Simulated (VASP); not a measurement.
# SrCd (Pm-3m) in VASP: notebook, part 2 of 2

VASP 6.6.1. Earlier steps stand in the parts before.

## Step 3: Relaxation of cell and atoms, PBEsol, target pressure 20 GPa, at which the enthalpy is minimised

This run uses another cell than the first one, of 23.28 Å³/atom.

INCAR

```
PREC = Accurate
ENCUT = 600
EDIFF = 1E-6
ISMEAR = 0
SIGMA = 0.1
LREAL = False
LASPH = True
NELM = 100
ALGO = Normal
ISIF = 3
LWAVE = False
LCHARG = False
GGA = PS
IBRION = 2
NSW = 70
EDIFFG = -0.008
PSTRESS = 200.0
```

KPOINTS

```
Automatic mesh
0
Gamma
  12 12 12
```

POSCAR

```
SrCd
1.0
    3.5973405023      0.0000000000      0.0000000000
    0.0000000000      3.5973405023      0.0000000000
    0.0000000000      0.0000000000      3.5973405023
Sr Cd
1 1
Direct
    0.5000000000      0.5000000000      0.5000000000
    0.0000000000      0.0000000000      0.0000000000
```

Potentials or basis: VASP PAW PBE potentials, release 64 (Sr_sv, Cd).

Run with:

```sh
$ cat potpaw_PBE.64/Sr_sv/POTCAR potpaw_PBE.64/Cd/POTCAR > POTCAR
$ mpirun -np 1 vasp_std > vasp.out
```

OUTCAR:

```text
PREC = Accurate
   ENCUT = 600
   EDIFF = 1E-6
   ISMEAR = 0
   LREAL = False
   LASPH = True
   NELM = 100
   ISIF = 3
   GGA = PS
   IBRION = 2
   NSW = 70
   EDIFFG = -0.008
   PSTRESS = 200.0

 ion  position               nearest neighbor table
   1  0.500  0.500  0.500-   2 3.12   2 3.12   2 3.12   2 3.12   2 3.12   2 3.12   2 3.12   2 3.12

   2  0.000  0.000  0.000-   1 3.12   1 3.12   1 3.12   1 3.12   1 3.12   1 3.12   1 3.12   1 3.12

  LATTYP: Found a simple cubic cell.
 ALAT       =     3.5973405023

  Lattice vectors:

 A1 = (   3.5973405023,   0.0000000000,   0.0000000000)
 A2 = (   0.0000000000,   3.5973405023,   0.0000000000)
 A3 = (   0.0000000000,   0.0000000000,   3.5973405023)

Analysis of symmetry for initial positions (statically):
=====================================================================
 Subroutine PRICEL returns:
[... 271 lines left out ...]
      4     -12.8809      2.00000
      5      -5.2663      2.00000
      6      -5.2663      2.00000
      7      -4.8361      2.00000
      8      -4.8361      2.00000
      9      -4.8361      2.00000
     10      -2.8790      2.00000
     11       5.2999      0.00000
     12       5.2999      0.00000
     13       9.6706      0.00000
     14       9.6706      0.00000
[... 401 lines left out ...]
      2     -13.4892      2.00000
      3     -13.3395      2.00000
      4     -12.7707      2.00000
      5      -5.1028      2.00000
      6      -5.0798      2.00000
      7      -4.9743      2.00000
      8      -4.9328      2.00000
      9      -4.6660      2.00000
     10       0.2889      2.00000
     11       3.3516      2.00000
     12       4.8861      0.00000
     13       6.5099      0.00000
     14       7.9738      0.00000
     15       9.1285      0.00000

 [... further k-points ...]

------------------------ aborting loop because EDIFF is reached ----------------------------------------

  FORCE on cell =-STRESS in cart. coord.  units (eV):
  Direction    XX          YY          ZZ          XY          YZ          ZX
  --------------------------------------------------------------------------------------
  -------------------------------------------------------------------------------------
  Total        5.6078183      5.6078183      5.6078183     -0.0000000      0.0000000      0.0000000
  in kB      199.8167412    199.8167412    199.8167412     -0.0000000      0.0000000      0.0000000
  external PRESSURE =      -0.1832588 kB  Pullay stress =     200.0000000 kB
[... 21 lines left out ...]
  energy  without entropy=       -2.8478508897  energy(sigma->0) =       -2.84927796

  enthalpy is  TOTEN    =         2.7622563611 eV   P V=        5.6129613996

 reached required accuracy - stopping structural energy minimisation
```

OSZICAR:

```text
N       E                     dE             d eps       ncg     rms          rms(c)
DAV:   1     0.153093129521E+03    0.15309E+03   -0.13099E+04  2576   0.159E+03
DAV:   2     0.326281433113E+01   -0.14983E+03   -0.14632E+03  2864   0.357E+02
DAV:   3    -0.328416683758E+01   -0.65470E+01   -0.65054E+01  4265   0.694E+01
[... 25 lines left out ...]
DAV:   4    -0.284913429675E+01    0.32736E-02   -0.17742E-02  4211   0.665E-01    0.902E-01
DAV:   5    -0.285065012496E+01   -0.15158E-02   -0.74077E-03  3923   0.476E-01    0.154E-01
DAV:   6    -0.285069937317E+01   -0.49248E-04   -0.34019E-04  2611   0.209E-01    0.568E-02
DAV:   7    -0.285070370268E+01   -0.43295E-05   -0.81677E-05  4303   0.801E-02    0.234E-02
DAV:   8    -0.285070510503E+01   -0.14024E-05   -0.27238E-06  3210   0.118E-02    0.753E-03
DAV:   9    -0.285070503849E+01    0.66539E-07   -0.16412E-07  1330   0.348E-03
   3 F= 0.27622564E+01 E0= 0.27636834E+01  d E =-.175117E-01
```

CONTCAR:

```text
SrCd
   1.00000000000000
     3.5559655707938416    0.0000000000000000    0.0000000000000000
     0.0000000000000000    3.5559655707938416   -0.0000000000000000
     0.0000000000000000    0.0000000000000000    3.5559655707938416
  Sr              Cd
     1     1
Direct
     0.5000000000000000    0.5000000000000000    0.5000000000000000
     0.0000000000000000    0.0000000000000000    0.0000000000000000

  0.00000000E+00  0.00000000E+00  0.00000000E+00
  0.00000000E+00  0.00000000E+00  0.00000000E+00
```

It took 83 s on 1 thread of Intel Xeon Platinum 8488C (Sapphire Rapids), shared host; peak memory 0.24 GiB.

Results:

| Quantity | Value |
| --- | --- |
| Free energy | -2.8507 eV |
| Relaxed volume | 22.48 Å³/atom |
| Relaxed cell | a = 3.556 Å, b = 3.556 Å, c = 3.556 Å, α = 90.00°, β = 90.00°, γ = 90.00° |
| Space group after relaxing (to 0.1 Å) | Pm-3m (No. 221) |
| Energy change on relaxing (the run minimises the enthalpy) | +90.4 meV/atom |
| Ionic steps | 3 |
| Pressure after relaxing | 20.0 GPa |
| Band gap on the k mesh | zero (bands 11 and 12 overlap by 2.87 eV) |

The path:
```csv
step,energy change (eV),largest force (eV/Å),pressure (GPa),volume (Å³)
1,0.0000,0.0000,16.59,46.55
2,0.4107,0.0000,24.20,43.29
3,0.1807,0.0000,19.98,44.96
```

Final structure:
```xyz
2
Lattice="3.5560 0.0000 0.0000 0.0000 3.5560 0.0000 0.0000 0.0000 3.5560" Properties=species:S:1:pos:R:3 pbc="T T T"
Sr    1.7780    1.7780    1.7780
Cd    0.0000    0.0000    0.0000
```

Caveat: the cell is relaxed towards a set pressure, so the run minimises the enthalpy, not the energy; the PAW data sets were made with another functional, which shifts forces and pressure a little.
